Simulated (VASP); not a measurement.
# TiNbCN (R3m) in VASP: single point with PBEsol

Aim: the single point of TiNbCN with PBEsol.

Everything below comes from runs of VASP 6.6.1. Logs are shortened: lines on timing, memory, paths and dates and some standing lists are left out, and cuts for length are marked.

### 1 The cell of the first run

The structure is trigonal, space group R3m (No. 160). Conventional cell: a = 3.159 Å, b = 3.159 Å, c = 15.568 Å, α = 90.00°, β = 90.00°, γ = 120.00°. Ti (site symmetry 3m) has 3 C at 2.25 Å and 3 N at 2.28 Å and 6 Nb at 3.10 to 3.24 Å and 6 Ti at 3.16 Å within 3.3 Å. Nb (site symmetry 3m) has 3 C at 2.18 Å and 3 N at 2.25 Å within 2.9 Å. Within 2.9 Å of C (site symmetry 3m) lie 3 Nb at 2.18 Å and 3 Ti at 2.25 Å. N (site symmetry 3m) has 3 Nb at 2.25 Å and 3 Ti at 2.28 Å and 6 C at 3.10 to 3.24 Å and 6 N at 3.16 Å within 3.3 Å.

### 2 Single point, PBEsol, collinear spin (Zr replaced by Ti, lengths x 0.981, strained)

INCAR

```
SYSTEM = TiNbCN
PREC = Accurate
ENCUT = 520
EDIFF = 1E-7
ISMEAR = 0
SIGMA = 0.1
LREAL = .FALSE.
LASPH = .TRUE.
NELM = 150
ALGO = Normal
ISIF = 2
LWAVE = .FALSE.
LCHARG = .TRUE.
ISPIN = 2
MAGMOM = 1 0 0 0
LORBIT = 11
LMAXMIX = 4
GGA = PS
LELF = .TRUE.
LVHAR = .TRUE.
NBANDS = 29
```

KPOINTS

```
regular mesh
0
G
  6 6 6
  0 0 0
```

POSCAR

```
TiNbCN
1.0
    1.5796071379      0.9119866063      5.1893840931
   -1.5796071379      0.9119866063      5.1893840931
    0.0000000000     -1.8239732126      5.1893840931
Ti Nb C N
1 1 1 1
Direct
    0.2523510000      0.2523510000      0.2523510000
    0.7467780000      0.7467780000      0.7467780000
    0.0032760000      0.0032760000      0.0032760000
    0.4975950000      0.4975950000      0.4975950000
```

Potentials or basis: VASP PAW PBE potentials, release 64 (Ti_sv, Nb_sv, C, N).

Started as:

```sh
$ cat potpaw_PBE.64/Ti_sv/POTCAR potpaw_PBE.64/Nb_sv/POTCAR potpaw_PBE.64/C/POTCAR potpaw_PBE.64/N/POTCAR > POTCAR
$ mpirun -np 1 vasp_std > vasp.out
```

OUTCAR:

```text
SYSTEM = TiNbCN
   PREC = Accurate
   ENCUT = 520
   EDIFF = 1E-7
   ISMEAR = 0
   LREAL = .FALSE.
   LASPH = .TRUE.
   NELM = 150
   ISIF = 2
   ISPIN = 2
   LORBIT = 11
   GGA = PS

 ion  position               nearest neighbor table
   1  0.252  0.252  0.252-   3 2.25   3 2.25   3 2.25   4 2.28   4 2.28   4 2.28
   2  0.747  0.747  0.747-   3 2.18   3 2.18   3 2.18   4 2.25   4 2.25   4 2.25
   3  0.003  0.003  0.003-   2 2.18   2 2.18   2 2.18   1 2.25   1 2.25   1 2.25
   4  0.498  0.498  0.498-   2 2.25   2 2.25   2 2.25   1 2.28   1 2.28   1 2.28

  LATTYP: Found a trigonal (rhomboedric) cell.
 ALAT       =     5.5005986534
 COS(alpha) =     0.8350667357

  Lattice vectors:

 A1 = (   1.5796071379,   0.9119866063,   5.1893840931)
 A2 = (  -1.5796071379,   0.9119866063,   5.1893840931)
 A3 = (   0.0000000000,  -1.8239732126,   5.1893840931)

Analysis of symmetry for initial positions (statically):
=====================================================================
 Subroutine PRICEL returns:
 Original cell was already a primitive cell.

 Routine SETGRP: Setting up the symmetry group for a
 trigonal (rhombohedral) supercell.

 Subroutine GETGRP returns: Found  6 space group operations
 (whereof  6 operations were pure point group operations)
 out of a pool of 12 trial point group operations.

The static configuration has the point symmetry C_3v.

Analysis of symmetry for dynamics (positions and initial velocities):
=====================================================================
 Subroutine PRICEL returns:
 Original cell was already a primitive cell.

 Routine SETGRP: Setting up the symmetry group for a
 trigonal (rhombohedral) supercell.

 Subroutine GETGRP returns: Found  6 space group operations
 (whereof  6 operations were pure point group operations)
 out of a pool of 12 trial point group operations.

The dynamic configuration has the point symmetry C_3v.

Analysis of structural, dynamic, and magnetic symmetry:
=====================================================================
 Subroutine PRICEL returns:
 Original cell was already a primitive cell.

 Routine SETGRP: Setting up the symmetry group for a
 trigonal (rhombohedral) supercell.

 Subroutine GETGRP returns: Found  6 space group operations
 (whereof  6 operations were pure point group operations)
 out of a pool of 12 trial point group operations.

The overall configuration has the point symmetry C_3v.

 Subroutine INISYM returns: Found  6 space group operations
 (whereof  6 operations are pure point group operations),
 and found     1 'primitive' translations

----------------------------------------------------------------------------------------

                                     Primitive cell

  volume of cell :      44.8544

  direct lattice vectors                    reciprocal lattice vectors
     1.579607138  0.911986606  5.189384093     0.316534401  0.182751222  0.064233699
    -1.579607138  0.911986606  5.189384093    -0.316534401  0.182751222  0.064233699
     0.000000000 -1.823973213  5.189384093     0.000000000 -0.365502444  0.064233699

  length of vectors
     5.500598653  5.500598653  5.500598653     0.371103765  0.371103765  0.371103765

  position of ions in fractional coordinates (direct lattice)
     0.252351000  0.252351000  0.252351000
     0.746778000  0.746778000  0.746778000
     0.003276000  0.003276000  0.003276000
     0.497595000  0.497595000  0.497595000

  ion indices of the primitive-cell ions
   primitive index   ion index
                 1           1
                 2           2
                 3           3
                 4           4

----------------------------------------------------------------------------------------

 KPOINTS: regular mesh

Automatic generation of k-mesh.
 Grid dimensions read from file:
 generate k-points for:    6    6    6

 Generating k-lattice:

  Cartesian coordinates                     Fractional coordinates (reciprocal lattice)
     0.052755734  0.030458537  0.010705616     0.166666667 -0.000000000 -0.000000000
    -0.052755734  0.030458537  0.010705616    -0.000000000  0.166666667 -0.000000000
     0.000000000 -0.060917074  0.010705616    -0.000000000 -0.000000000  0.166666667

  Length of vectors
     0.061850628  0.061850628  0.061850628

  Shift w.r.t. Gamma in fractional coordinates (k-lattice)
     0.000000000  0.000000000  0.000000000

 Subroutine IBZKPT returns following result:
 ===========================================

 Found     32 irreducible k-points:

 Following reciprocal coordinates:
            Coordinates               Weight
  0.000000  0.000000  0.000000      1.000000
  0.166667  0.000000  0.000000      6.000000
  0.333333  0.000000  0.000000      6.000000
  0.500000  0.000000  0.000000      3.000000
  0.166667  0.166667  0.000000      6.000000
  0.333333  0.166667  0.000000     12.000000
[... 16 lines left out ...]
  0.500000  0.500000  0.166667      6.000000
 -0.333333  0.500000  0.166667     12.000000
 [... further k-points ...]
   k-points           NKPTS =     32   k-points in BZ     NKDIM =     32   number of bands    NBANDS=     29
   number of dos      NEDOS =    301   number of ions     NIONS =      4
   total plane-waves  NPLWV =  74088
   dimension x,y,z NGX =    42 NGY =   42 NGZ =   42
   dimension x,y,z NGXF=    84 NGYF=   84 NGZF=   84
   ions per type =               1   1   1   1
   NGX,Y,Z   is equivalent  to a cutoff of  12.69, 12.69, 12.69 a.u.
   NGXF,Y,Z  is equivalent  to a cutoff of  25.39, 25.39, 25.39 a.u.
 SYSTEM =  TiNbCN
   PREC   = accura    normal or accurate (medium, high low for compatibility)
   ISTART =      0    job   : 0-new  1-cont  2-samecut
   ICHARG =      2    charge: 1-file 2-atom 10-const
   ISPIN  =      2    spin polarized calculation?
   LNONCOLLINEAR =      F non collinear calculations
   LSORBIT =      F    spin-orbit coupling
   LASPH  =      T    aspherical Exc in radial PAW
   ENCUT  =  520.0 eV  38.22 Ry    6.18 a.u.  10.23 10.23 10.23*2*pi/ulx,y,z
   NELM   =    150;   NELMIN=  2; NELMDL= -5     # of ELM steps
   EDIFF  = 0.1E-06   stopping-criterion for ELM
   LREAL  =      F    real-space projection
   EDIFFG = 0.1E-05   stopping-criterion for IOM
   NSW    =      0    number of steps for IOM
   IBRION =     -1    ionic relax: 0-MD 1-quasi-New 2-CG
   NFREE  =      0    steps in history (QN), initial steepest desc. (CG)
   ISIF   =      2    stress and relaxation
   ISYM   =      2    0-nonsym 1-usesym 2-fastsym
   POTIM  = 0.5000    time-step for ionic-motion
   TEBEG  =    0.0;   TEEND  =   0.0 temperature during run
   PSTRESS=    0.0 pullay stress
   NELECT =      34.0000    total number of electrons
   NUPDOWN=      -1.0000    fix difference up-down
   EMIN   =  10.00;   EMAX   =-10.00  energy-range for DOS
   EFERMI =   0.00;   METHOD = LEGACY
   ISMEAR =     0;   SIGMA  =   0.10  broadening in eV -4-tet -1-fermi 0-gaus
   EFERMI_NEDOS =   21; number of points for ismear=-14 and -15
   IALGO  =     38    algorithm
   IMIX   =      4    mixing-type and parameters
     AMIX     =   0.40;   BMIX     =  1.00
     AMIX_MAG =   1.60;   BMIX_MAG =  1.00
  volume/ion in A,a.u.               =      11.21        75.67
  Fermi-wavevector in a.u.,A,eV,Ry     =   1.492678  2.820753 30.314991  2.228089
  Thomas-Fermi vector in A             =   2.605176
   LORBIT       =     11    0 simple, 1 ext, 2 COOP (PROOUT), +10 PAW based schemes
   GGA     = PS    functional components
   LHFCALC =     F    Hartree Fock is set to
   AEXX    =    0.0000 exact exchange contribution
   IVDW    =     0    specifies the selected vdW correction
   LEPSILON=     F    determine dielectric tensor
   LRPA    =     F    only Hartree local field effects (RPA)
 spin polarized calculation
 Gauss-broadening in eV      SIGMA  =   0.10
  energy-cutoff  :      520.00
  volume of cell :       44.85
 maximum number of plane-waves:      1230
 NGX is ok and might be reduce to    42
   NGX = 21   NGY = 21   NGZ = 21

 number of electron      34.0000003 magnetization      -0.0031339

 number of electron      34.0000002 magnetization       0.0000075

 Free energy of the ion-electron system (eV)
  ---------------------------------------------------
  ext. energy  EPLUGINS =         0.00000000
  ---------------------------------------------------
  free energy    TOTEN  =       -41.95716816 eV

  energy without entropy =      -41.94841175  energy(sigma->0) =      -41.95278995

 E-fermi :  10.7052     XC(G=0): -12.7745

 val. band max:       10.6905483834   @ k =   0.5000   0.3333   0.1667
 cond. band min:      10.7726135832   @ k =  -0.1667   0.1667   0.0000
 fundamental gap:      0.0820651998
 Fermi energy:        10.7051709694

 spin component 1

 k-point     1 :       0.0000    0.0000    0.0000
  band No.  band energies     occupation
      1     -46.7122      1.00000
      2     -45.0570      1.00000
      3     -23.1725      1.00000
      4     -22.9010      1.00000
      5     -22.9010      1.00000
      6     -21.1905      1.00000
[... 21 lines left out ...]
     28      17.7541      0.00000
     29      21.9919      0.00000

 k-point     2 :       0.1667    0.0000    0.0000
  band No.  band energies     occupation
      1     -46.7040      1.00000
      2     -45.0391      1.00000
      3     -23.1510      1.00000
      4     -22.9681      1.00000
      5     -22.9161      1.00000
      6     -21.1684      1.00000
[... 21 lines left out ...]
     28      19.2350      0.00000
     29      22.6058      0.00000

 k-point     3 :       0.3333    0.0000    0.0000
  band No.  band energies     occupation
      1     -46.6876      1.00000
      2     -45.0032      1.00000
      3     -23.1105      1.00000
      4     -23.0985      1.00000
      5     -22.9461      1.00000
      6     -21.3857      1.00000
[... 638 lines left out ...]
      5     -22.9473      1.00000
      6     -21.3735      1.00000
[... 21 lines left out ...]
     28      20.6342      0.00000
     29      22.2283      0.00000

 k-point    24 :      -0.3333    0.5000    0.1667
  band No.  band energies     occupation
      1     -46.6795      1.00000
      2     -44.9850      1.00000
      3     -23.1401      1.00000
      4     -23.0969      1.00000
      5     -22.9974      1.00000
      6     -21.4461      1.00000
[... 21 lines left out ...]
     28      20.5675      0.00000
     29      21.9631      0.00000

 [... further k-points ...]

 spin component 2

 k-point     1 :       0.0000    0.0000    0.0000
  band No.  band energies     occupation
      1     -46.7122      1.00000
      2     -45.0570      1.00000
      3     -23.1725      1.00000
      4     -22.9010      1.00000
      5     -22.9010      1.00000
      6     -21.1905      1.00000
[... 21 lines left out ...]
     28      17.7541      0.00000
     29      21.9919      0.00000

 k-point     2 :       0.1667    0.0000    0.0000
  band No.  band energies     occupation
      1     -46.7041      1.00000
      2     -45.0391      1.00000
      3     -23.1510      1.00000
      4     -22.9682      1.00000
      5     -22.9161      1.00000
      6     -21.1684      1.00000
[... 21 lines left out ...]
     28      19.2350      0.00000
     29      22.6058      0.00000

 k-point     3 :       0.3333    0.0000    0.0000
  band No.  band energies     occupation
      1     -46.6877      1.00000
      2     -45.0032      1.00000
      3     -23.1105      1.00000
      4     -23.0985      1.00000
      5     -22.9461      1.00000
      6     -21.3857      1.00000
[... 638 lines left out ...]
      5     -22.9473      1.00000
      6     -21.3735      1.00000
[... 21 lines left out ...]
     28      20.6342      0.00000
     29      22.2283      0.00000

 k-point    24 :      -0.3333    0.5000    0.1667
  band No.  band energies     occupation
      1     -46.6795      1.00000
      2     -44.9851      1.00000
      3     -23.1401      1.00000
      4     -23.0969      1.00000
      5     -22.9974      1.00000
      6     -21.4461      1.00000
[... 21 lines left out ...]
     28      20.5675      0.00000
     29      21.9630      0.00000

 [... further k-points ...]

------------------------ aborting loop because EDIFF is reached ----------------------------------------

  FORCE on cell =-STRESS in cart. coord.  units (eV):
  Direction    XX          YY          ZZ          XY          YZ          ZX
  --------------------------------------------------------------------------------------
  -------------------------------------------------------------------------------------
  Total       -5.7396193     -5.7396193     -6.1394699      0.0000000      0.0000000      0.0000000
  in kB     -205.0166140   -205.0166140   -219.2990953      0.0000000      0.0000000      0.0000000
  external PRESSURE =    -209.7774411 kB  Pullay stress =       0.0000000 kB

 VOLUME and BASIS-vectors are now :
 -----------------------------------------------------------------------------
  energy-cutoff  :      520.00
  volume of cell :       44.85
      direct lattice vectors                 reciprocal lattice vectors
     1.579607138  0.911986606  5.189384093     0.316534401  0.182751222  0.064233699
    -1.579607138  0.911986606  5.189384093    -0.316534401  0.182751222  0.064233699
     0.000000000 -1.823973213  5.189384093     0.000000000 -0.365502444  0.064233699

 POSITION                                       TOTAL-FORCE (eV/Angst)
 -----------------------------------------------------------------------------------
      0.00000      0.00000      3.92864         0.000000     -0.000000      0.404966
      0.00000      0.00000     11.62595         0.000000     -0.000000      0.277760
      0.00000      0.00000      0.05100         0.000000      0.000000     -1.490405
      0.00000      0.00000      7.74663         0.000000     -0.000000      0.807679
 -----------------------------------------------------------------------------------
    total drift:                                0.000000      0.000000     -0.000114

  FREE ENERGIE OF THE ION-ELECTRON SYSTEM (eV)
  ---------------------------------------------------
  free  energy   TOTEN  =       -41.9571681581 eV

  energy  without entropy=      -41.9484117468  energy(sigma->0) =      -41.95278995

 total charge

# of ion       s       p       d       tot
------------------------------------------
    1        2.159   6.166   1.868  10.192
    2        2.168   6.074   2.347  10.589
    3        0.873   1.514   0.000   2.387
    4        1.232   2.414   0.000   3.646
--------------------------------------------------
tot          6.431  16.169   4.215  26.815

 magnetization (x)

# of ion       s       p       d       tot
------------------------------------------
    1        0.000   0.000   0.000   0.000
    2        0.000  -0.000  -0.000  -0.000
    3       -0.000  -0.000   0.000  -0.000
    4       -0.000  -0.000   0.000  -0.000
--------------------------------------------------
tot          0.000  -0.000   0.000   0.000
```

Wall time 5.2 min (1 thread of Intel Xeon Platinum 8259CL at 2.50GHz (Skylake/Cascade Lake), shared host); peak memory 0.36 GiB.

What came out:

```yaml
Free_energy: -41.9572 eV
Pressure: -21.0 GPa
Largest_force: 1.490 eV/Å
Band_gap_on_the_k_mesh: zero (filled and empty bands overlap)
Net_moment: 0.00 μB per cell
Valence_electrons_inside_the_program's_atomic_spheres: Ti 10.19; Nb 10.59; C 2.39; N 3.65
```

Forces on the atoms (eV/Å):
```
Ti   0.000  0.000  0.405
Nb   0.000  0.000  0.278
C    0.000  0.000 -1.490
N    0.000  0.000  0.808
```

Stress tensor (GPa, compression positive):
```
-20.50   0.00   0.00
  0.00 -20.50   0.00
  0.00   0.00 -21.93
```

Levels at points of the mesh, in eV from the Fermi level:
Spin up:
```csv
k point,band 14,band 15,band 16,band 17,band 18,band 19,band 20,band 21
"(0.00, 0.00, 0.00)",-1.28,-1.08,-1.08,-0.65,-0.65,-0.62,0.61,0.61
"(0.50, 0.00, 0.00)",-4.43,-3.79,-3.03,-0.72,0.29,1.94,2.28,2.46
"(0.50, 0.50, 0.00)",-4.16,-3.13,-2.06,-1.98,1.67,1.78,1.80,2.43
"(0.50, 0.50, 0.50)",-4.36,-2.90,-2.90,0.15,0.15,0.45,0.75,0.75
```
Spin down:
| k point | band 14 | band 15 | band 16 | band 17 | band 18 | band 19 | band 20 | band 21 |
| --- | --- | --- | --- | --- | --- | --- | --- | --- |
| (0.00, 0.00, 0.00) | -1.28 | -1.08 | -1.08 | -0.65 | -0.65 | -0.62 | 0.61 | 0.61 |
| (0.50, 0.00, 0.00) | -4.43 | -3.79 | -3.03 | -0.72 | 0.29 | 1.94 | 2.28 | 2.46 |
| (0.50, 0.50, 0.00) | -4.16 | -3.13 | -2.06 | -1.98 | 1.67 | 1.78 | 1.80 | 2.43 |
| (0.50, 0.50, 0.50) | -4.36 | -2.90 | -2.90 | 0.15 | 0.15 | 0.45 | 0.75 | 0.75 |

Caveat: the k points lie up to 0.39 Å⁻¹ apart, too coarse for converged energies and pressures of a metal; the cell differs from its parent crystal (Zr replaced by Ti, lengths x 0.981, strained); the PAW data sets were made with another functional, which shifts forces and pressure a little.
